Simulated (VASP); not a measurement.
# TaRu (Cmmm) in VASP: a series of runs

TaRu is run at these levels: r2SCAN; tasks: single point.

Program: VASP 6.6.1. These are calculated values, not measurements. Logs are shortened: lines on timing, memory, paths and dates and some standing lists are left out, and cuts for length are marked.

## Step 1: The cell of the first run

Symmetry: Cmmm, No. 65, orthorhombic system. Conventional cell: a = 3.573 Å, b = 5.058 Å, c = 4.495 Å, α = 90.00°, β = 90.00°, γ = 90.00°. Ta (site symmetry mmm) has 8 Ru at 2.87 to 3.38 Å and 6 Ta at 3.10 to 3.57 Å within 3.8 Å. Ru (site symmetry mmm) has 8 Ta at 2.87 to 3.38 Å and 6 Ru at 3.10 to 3.57 Å within 3.8 Å.

## Step 2: Single point, r2SCAN (strain +0.080 along x and y, +0.080 along z)

POSCAR

```
TaRu
1.0
    1.7864517600     -2.5289420400      0.0000000000
    1.7864517600      2.5289420400      0.0000000000
    0.0000000000      0.0000000000      4.4954168400
Ta Ru
1 1
Direct
    0.5000000000      0.5000000000      0.5000000000
    0.0000000000      0.0000000000      0.0000000000
```

INCAR.step1

```
PREC     = Accurate       # precision mode
ENCUT    = 520            # plane-wave cutoff, eV
ISMEAR   = 0              # smearing method
SIGMA    = 0.15           # smearing width, eV
LREAL    = False          # projectors in reciprocal space
LASPH    = True           # aspherical terms in the spheres
NELM     = 80             # most SCF steps
NBANDS   = 20             # bands
GGA      = PE             # functional
ALGO     = Normal         # electronic algorithm
EDIFF    = 1E-4           # SCF threshold, eV
LWAVE    = True           # write WAVECAR
LCHARG   = False          # write CHGCAR
```

INCAR.step2

```
PREC     = Accurate       # precision mode
ENCUT    = 520            # plane-wave cutoff, eV
EDIFF    = 1E-6           # SCF threshold, eV
ISMEAR   = 0              # smearing method
SIGMA    = 0.15           # smearing width, eV
LREAL    = False          # projectors in reciprocal space
LASPH    = True           # aspherical terms in the spheres
NELM     = 80             # most SCF steps
ALGO     = Normal         # electronic algorithm
ISIF     = 2              # what is computed and relaxed
LWAVE    = False          # write WAVECAR
LCHARG   = False          # write CHGCAR
METAGGA  = R2SCAN         # meta-GGA
LMIXTAU  = True         
NBANDS   = 20             # bands
ISTART   = 1
```

KPOINTS

```
Automatic mesh
0
Gamma
  18 18 12
```

Potentials or basis: VASP PAW PBE potentials, release 64 (Ta_pv, Ru_pv).

Command:

```bash
> cat potpaw_PBE.64/Ta_pv/POTCAR potpaw_PBE.64/Ru_pv/POTCAR > POTCAR
> cp INCAR.step1 INCAR
> mpirun -np 1 vasp_std > vasp.out
> cp INCAR.step2 INCAR
> mpirun -np 1 vasp_std > vasp.out
```

OUTCAR:

```text
PREC = Accurate
   ENCUT = 520
   EDIFF = 1E-6
   ISMEAR = 0
   LREAL = False
   LASPH = True
   NELM = 80
   ISIF = 2
   METAGGA = R2SCAN
   ISTART = 1

 ion  position               nearest neighbor table
   1  0.500  0.500  0.500-   2 2.87   2 2.87   2 2.87   2 2.87   2 3.38   2 3.38   2 3.38   2 3.38

   2  0.000  0.000  0.000-   1 2.87   1 2.87   1 2.87   1 2.87   1 3.38   1 3.38   1 3.38   1 3.38

  LATTYP: Found a base centered orthorhombic cell.
 ALAT       =     3.5729035200
 B/A-ratio  =     1.4156229105
 C/A-ratio  =     1.2581970979

  Lattice vectors:

 A1 = (   1.7864517600,  -2.5289420400,   0.0000000000)
 A2 = (   1.7864517600,   2.5289420400,   0.0000000000)
 A3 = (   0.0000000000,   0.0000000000,   4.4954168400)

Analysis of symmetry for initial positions (statically):
=====================================================================
 Subroutine PRICEL returns:
 Original cell was already a primitive cell.

 Routine SETGRP: Setting up the symmetry group for a
 base centered orthorhombic supercell.

 Subroutine GETGRP returns: Found  8 space group operations
 (whereof  8 operations were pure point group operations)
 out of a pool of  8 trial point group operations.

The static configuration has the point symmetry D_2h.

Analysis of symmetry for dynamics (positions and initial velocities):
=====================================================================
 Subroutine PRICEL returns:
 Original cell was already a primitive cell.

 Routine SETGRP: Setting up the symmetry group for a
 base centered orthorhombic supercell.

 Subroutine GETGRP returns: Found  8 space group operations
 (whereof  8 operations were pure point group operations)
 out of a pool of  8 trial point group operations.

The dynamic configuration has the point symmetry D_2h.

 Subroutine INISYM returns: Found  8 space group operations
 (whereof  8 operations are pure point group operations),
 and found     1 'primitive' translations

----------------------------------------------------------------------------------------

                                     Primitive cell

  volume of cell :      40.6191

  direct lattice vectors                    reciprocal lattice vectors
     1.786451760 -2.528942040  0.000000000     0.279884412 -0.197711135  0.000000000
     1.786451760  2.528942040  0.000000000     0.279884412  0.197711135  0.000000000
     0.000000000  0.000000000  4.495416840     0.000000000  0.000000000  0.222448782

  length of vectors
     3.096281275  3.096281275  4.495416840     0.342673280  0.342673280  0.222448782

  position of ions in fractional coordinates (direct lattice)
     0.500000000  0.500000000  0.500000000
     0.000000000  0.000000000  0.000000000

  ion indices of the primitive-cell ions
   primitive index   ion index
                 1           1
                 2           2

----------------------------------------------------------------------------------------

 KPOINTS: Automatic mesh

Automatic generation of k-mesh.
 Grid dimensions read from file:
 generate k-points for:   18   18   12

 Generating k-lattice:

  Cartesian coordinates                     Fractional coordinates (reciprocal lattice)
     0.015549134 -0.010983952  0.000000000     0.055555556  0.000000000  0.000000000
     0.015549134  0.010983952  0.000000000     0.000000000  0.055555556  0.000000000
     0.000000000  0.000000000  0.018537398     0.000000000  0.000000000  0.083333333

  Length of vectors
     0.019037404  0.019037404  0.018537398

  Shift w.r.t. Gamma in fractional coordinates (k-lattice)
     0.000000000  0.000000000  0.000000000

 Subroutine IBZKPT returns following result:
 ===========================================

 Found    637 irreducible k-points:

 Following reciprocal coordinates:
            Coordinates               Weight
  0.000000  0.000000  0.000000      1.000000
  0.055556  0.000000  0.000000      4.000000
  0.111111  0.000000  0.000000      4.000000
  0.166667 -0.000000  0.000000      4.000000
  0.222222  0.000000  0.000000      4.000000
  0.277778  0.000000  0.000000      4.000000
[... 16 lines left out ...]
 -0.277778  0.055556  0.000000      4.000000
 -0.222222  0.055556  0.000000      4.000000
 [... further k-points ...]
   k-points           NKPTS =    637   k-points in BZ     NKDIM =    637   number of bands    NBANDS=     20
   number of dos      NEDOS =    301   number of ions     NIONS =      2
   total plane-waves  NPLWV =  20736
   dimension x,y,z NGX =    24 NGY =   24 NGZ =   36
   dimension x,y,z NGXF=    48 NGYF=   48 NGZF=   72
   ions per type =               1   1
   NGX,Y,Z   is equivalent  to a cutoff of  12.89, 12.89, 13.31 a.u.
   NGXF,Y,Z  is equivalent  to a cutoff of  25.77, 25.77, 26.63 a.u.
 SYSTEM =  unknown system
   PREC   = accura    normal or accurate (medium, high low for compatibility)
   ISTART =      1    job   : 0-new  1-cont  2-samecut
   ICHARG =      0    charge: 1-file 2-atom 10-const
   ISPIN  =      1    spin polarized calculation?
   LNONCOLLINEAR =      F non collinear calculations
   LSORBIT =      F    spin-orbit coupling
   LASPH  =      T    aspherical Exc in radial PAW
   ENCUT  =  520.0 eV  38.22 Ry    6.18 a.u.   5.76  5.76  8.36*2*pi/ulx,y,z
   NELM   =     80;   NELMIN=  2; NELMDL=  0     # of ELM steps
   EDIFF  = 0.1E-05   stopping-criterion for ELM
   LREAL  =      F    real-space projection
   EDIFFG = 0.1E-04   stopping-criterion for IOM
   NSW    =      0    number of steps for IOM
   IBRION =     -1    ionic relax: 0-MD 1-quasi-New 2-CG
   NFREE  =      0    steps in history (QN), initial steepest desc. (CG)
   ISIF   =      2    stress and relaxation
   ISYM   =      2    0-nonsym 1-usesym 2-fastsym
   POTIM  = 0.5000    time-step for ionic-motion
   TEBEG  =    0.0;   TEEND  =   0.0 temperature during run
   PSTRESS=    0.0 pullay stress
   NELECT =      25.0000    total number of electrons
   NUPDOWN=      -1.0000    fix difference up-down
   EMIN   =  10.00;   EMAX   =-10.00  energy-range for DOS
   EFERMI =   0.00;   METHOD = LEGACY
   ISMEAR =     0;   SIGMA  =   0.15  broadening in eV -4-tet -1-fermi 0-gaus
   EFERMI_NEDOS =   21; number of points for ismear=-14 and -15
   IALGO  =     38    algorithm
   IMIX   =      4    mixing-type and parameters
     AMIX     =   0.40;   BMIX     =  1.00
     AMIX_MAG =   1.60;   BMIX_MAG =  1.00
  volume/ion in A,a.u.               =      20.31       137.06
  Fermi-wavevector in a.u.,A,eV,Ry     =   1.392552  2.631542 26.384437  1.939201
  Thomas-Fermi vector in A             =   2.516284
   LORBIT       =      0    0 simple, 1 ext, 2 COOP (PROOUT), +10 PAW based schemes
   METAGGA = R2SCAN    functional components
   LHFCALC =     F    Hartree Fock is set to
   AEXX    =    0.0000 exact exchange contribution
   IVDW    =     0    specifies the selected vdW correction
   LEPSILON=     F    determine dielectric tensor
   LRPA    =     F    only Hartree local field effects (RPA)
 non-spin polarized calculation
 Gauss-broadening in eV      SIGMA  =   0.15
  energy-cutoff  :      520.00
  volume of cell :       40.62
 maximum number of plane-waves:      1120
   NGX = 11   NGY = 11   NGZ = 17

 number of electron      25.0000004 magnetization

 Free energy of the ion-electron system (eV)
  ---------------------------------------------------
  ext. energy  EPLUGINS =         0.00000000
  ---------------------------------------------------
  free energy    TOTEN  =       -73.02809983 eV

  energy without entropy =      -72.99597019  energy(sigma->0) =      -73.01203501

 E-fermi :   5.9966     XC(G=0): -12.9412

 val. band max:        5.9957117321   @ k =   0.3889   0.0000   0.4167
 cond. band min:       5.9968943922   @ k =   0.3889   0.0000   0.3333
 fundamental gap:      0.0011826601
 Fermi energy:         5.9966371578

 k-point     1 :       0.0000    0.0000    0.0000
  band No.  band energies     occupation
      1     -37.8466      2.00000
      2     -37.7278      2.00000
      3     -37.6596      2.00000
      4     -30.2649      2.00000
      5     -30.0107      2.00000
      6     -29.9643      2.00000
[... 12 lines left out ...]
     19      14.9986      0.00000
     20      15.8751      0.00000

 k-point     2 :       0.0556    0.0000    0.0000
  band No.  band energies     occupation
      1     -37.8459      2.00000
      2     -37.7297      2.00000
      3     -37.6620      2.00000
      4     -30.2642      2.00000
      5     -30.0173      2.00000
      6     -29.9706      2.00000
[... 12 lines left out ...]
     19      14.9986      0.00000
     20      15.7884      0.00000

 k-point     3 :       0.1111    0.0000    0.0000
  band No.  band energies     occupation
      1     -37.8439      2.00000
      2     -37.7360      2.00000
      3     -37.6683      2.00000
      4     -30.2619      2.00000
      5     -30.0436      2.00000
      6     -29.9813      2.00000
[... 12 lines left out ...]
     19      14.9984      0.00000
     20      15.5068      0.00000

 k-point     4 :       0.1667   -0.0000    0.0000
  band No.  band energies     occupation
      1     -37.8409      2.00000
      2     -37.7477      2.00000
      3     -37.6759      2.00000
      4     -30.2586      2.00000
      5     -30.0933      2.00000
      6     -29.9880      2.00000
[... 12 lines left out ...]
     19      14.9876      0.00000
     20      15.0183      0.00000

 k-point     5 :       0.2222    0.0000    0.0000
  band No.  band energies     occupation
      1     -37.8372      2.00000
      2     -37.7648      2.00000
      3     -37.6823      2.00000
      4     -30.2544      2.00000
      5     -30.1574      2.00000
      6     -29.9923      2.00000
[... 12 lines left out ...]
     19      14.3108      0.00000
     20      14.9992      0.00000

 k-point     6 :       0.2778    0.0000    0.0000
  band No.  band energies     occupation
      1     -37.8332      2.00000
      2     -37.7852      2.00000
      3     -37.6869      2.00000
      4     -30.2500      2.00000
      5     -30.2262      2.00000
      6     -29.9956      2.00000
[... 12 lines left out ...]
     19      13.8726      0.00000
     20      14.9989      0.00000

 k-point     7 :       0.3333    0.0000    0.0000
  band No.  band energies     occupation
      1     -37.8295      2.00000
      2     -37.8057      2.00000
      3     -37.6898      2.00000
      4     -30.2905      2.00000
      5     -30.2458      2.00000
      6     -29.9983      2.00000
[... 12 lines left out ...]
     19      14.8822      0.00000
     20      14.9994      0.00000
[... 277 lines left out ...]
 k-point    20 :      -0.4444    0.0556    0.0000
  band No.  band energies     occupation
      1     -37.8326      2.00000
      2     -37.8247      2.00000
      3     -37.6961      2.00000
      4     -30.3720      2.00000
      5     -30.2384      2.00000
      6     -30.0091      2.00000
[... 12 lines left out ...]
     19      14.9985      0.00000
     20      15.4004      0.00000

 k-point    21 :      -0.3889    0.0556    0.0000
  band No.  band energies     occupation
      1     -37.8270      2.00000
      2     -37.8203      2.00000
      3     -37.6948      2.00000
      4     -30.3362      2.00000
      5     -30.2402      2.00000
      6     -30.0059      2.00000
[... 12 lines left out ...]
     19      14.9985      0.00000
     20      15.3391      0.00000

 k-point    22 :      -0.3333    0.0556    0.0000
  band No.  band energies     occupation
      1     -37.8303      2.00000
      2     -37.8025      2.00000
      3     -37.6929      2.00000
      4     -30.2827      2.00000
      5     -30.2433      2.00000
      6     -30.0027      2.00000
[... 12 lines left out ...]
     19      14.5524      0.00000
     20      15.0000      0.00000

 k-point    23 :      -0.2778    0.0556    0.0000
  band No.  band energies     occupation
      1     -37.8341      2.00000
      2     -37.7816      2.00000
      3     -37.6902      2.00000
      4     -30.2474      2.00000
      5     -30.2176      2.00000
      6     -29.9999      2.00000
[... 12 lines left out ...]
     19      13.9978      0.00000
     20      14.9999      0.00000

 k-point    24 :      -0.2222    0.0556    0.0000
  band No.  band energies     occupation
      1     -37.8380      2.00000
      2     -37.7612      2.00000
      3     -37.6859      2.00000
      4     -30.2520      2.00000
      5     -30.1486      2.00000
      6     -29.9977      2.00000
[... 12 lines left out ...]
     19      14.7689      0.00000
     20      14.9997      0.00000

 [... further k-points ...]
[... 5 lines left out ...]
  --------------------------------------------------------------------------------------
  -------------------------------------------------------------------------------------
  Total       -9.3833289     -8.4122708    -10.5634682      0.0000000      0.0000000      0.0000000
  in kB     -370.1155981   -331.8132251   -416.6649583      0.0000000      0.0000000      0.0000000
  external PRESSURE =    -372.8645938 kB  Pullay stress =       0.0000000 kB

 VOLUME and BASIS-vectors are now :
 -----------------------------------------------------------------------------
  energy-cutoff  :      520.00
  volume of cell :       40.62
      direct lattice vectors                 reciprocal lattice vectors
     1.786451760 -2.528942040  0.000000000     0.279884412 -0.197711135  0.000000000
     1.786451760  2.528942040  0.000000000     0.279884412  0.197711135  0.000000000
     0.000000000  0.000000000  4.495416840     0.000000000  0.000000000  0.222448782

 POSITION                                       TOTAL-FORCE (eV/Angst)
 -----------------------------------------------------------------------------------
      1.78645      0.00000      2.24771         0.000000      0.000000      0.000000
      0.00000      0.00000      0.00000        -0.000000     -0.000000      0.000000
 -----------------------------------------------------------------------------------
    total drift:                                0.000000     -0.000000      0.000000

  FREE ENERGIE OF THE ION-ELECTRON SYSTEM (eV)
  ---------------------------------------------------
  free  energy   TOTEN  =       -73.0280998289 eV

  energy  without entropy=      -72.9959701909  energy(sigma->0) =      -73.01203501
```

It took 9.7 min on 1 thread of Intel Xeon 6975P-C (Granite Rapids), shared host; peak memory 0.58 GiB.

Results:

- Free energy: -73.0281 eV
- Pressure: -37.3 GPa

Caveat: the cell differs from its parent crystal (strain +0.080 along x and y, +0.080 along z); the PAW data sets were made with another functional, which shifts forces and pressure a little; spin-orbit coupling is left out, which moves the levels of the heavy elements.

## Step 3: Single point, r2SCAN (strain -0.080 along x and y, -0.080 along z)

POSCAR

```
TaRu
1.0
    1.5217922400     -2.1542839600      0.0000000000
    1.5217922400      2.1542839600      0.0000000000
    0.0000000000      0.0000000000      3.8294291600
Ta Ru
1 1
Direct
    0.5000000000      0.5000000000      0.5000000000
    0.0000000000      0.0000000000      0.0000000000
```

INCAR.step1

```
PREC = Accurate ; ENCUT = 520
ISMEAR = 0 ; SIGMA = 0.15
LREAL = False ; LASPH = True
NELM = 100 ; NBANDS = 20
GGA = PE ; ALGO = Normal
EDIFF = 1E-4 ; LWAVE = True
LCHARG = False
```

INCAR.step2

```
PREC = Accurate ; ENCUT = 520
EDIFF = 1E-7 ; ISMEAR = 0
SIGMA = 0.15 ; LREAL = False
LASPH = True ; NELM = 100
ALGO = Normal ; ISIF = 2
LWAVE = False ; LCHARG = False
METAGGA = R2SCAN ; LMIXTAU = True
NBANDS = 20 ; ISTART = 1
```

KPOINTS

```
regular mesh
0
Gamma
  18 18 12
```

Potentials or basis: VASP PAW PBE potentials, release 64 (Ta_pv, Ru_pv).

Command:

```bash
> cat potpaw_PBE.64/Ta_pv/POTCAR potpaw_PBE.64/Ru_pv/POTCAR > POTCAR
> cp INCAR.step1 INCAR
> mpirun -np 1 vasp_std > vasp.out
> cp INCAR.step2 INCAR
> mpirun -np 1 vasp_std > vasp.out
```

Wall time 20 min (1 thread of Oxide Virtual Turin-like, shared host); peak memory 0.37 GiB.

It converged, with:

- Free energy: -72.6505 eV
- Pressure: 99.4 GPa

Stress tensor (GPa, compression positive):
```
101.42   0.00   0.00
  0.00  86.17   0.00
  0.00   0.00 110.49
```

Levels at points of the mesh, in eV from the Fermi level:
```tsv
k point	band 8	band 9	band 10	band 11	band 12	band 13	band 14	band 15	band 16	band 17
(0.00, 0.00, 0.00)	-7.87	-5.47	-3.97	-2.44	-0.67	-0.53	1.47	3.87	4.75	4.95
(0.50, 0.00, 0.00)	-5.19	-4.27	-3.23	-2.80	-2.17	-1.11	0.15	3.61	5.39	5.43
(0.50, 0.50, 0.00)	-7.62	-7.53	-6.09	1.29	1.75	2.70	4.40	5.85	7.37	9.06
(0.00, 0.00, 0.50)	-6.69	-4.55	-2.29	-2.28	-1.43	-1.05	-0.82	-0.10	3.03	3.22
(0.50, 0.00, 0.50)	-7.41	-5.06	-4.57	-0.39	0.92	1.48	2.52	3.46	4.97	5.63
(0.50, 0.50, 0.50)	-5.34	-5.06	-4.26	-2.93	-1.51	-0.07	1.84	2.33	8.85	9.06
```

Caveat: the cell differs from its parent crystal (strain -0.080 along x and y, -0.080 along z); the PAW data sets were made with another functional, which shifts forces and pressure a little; spin-orbit coupling is left out, which moves the levels of the heavy elements.

(Continued in part 2 of 2.)
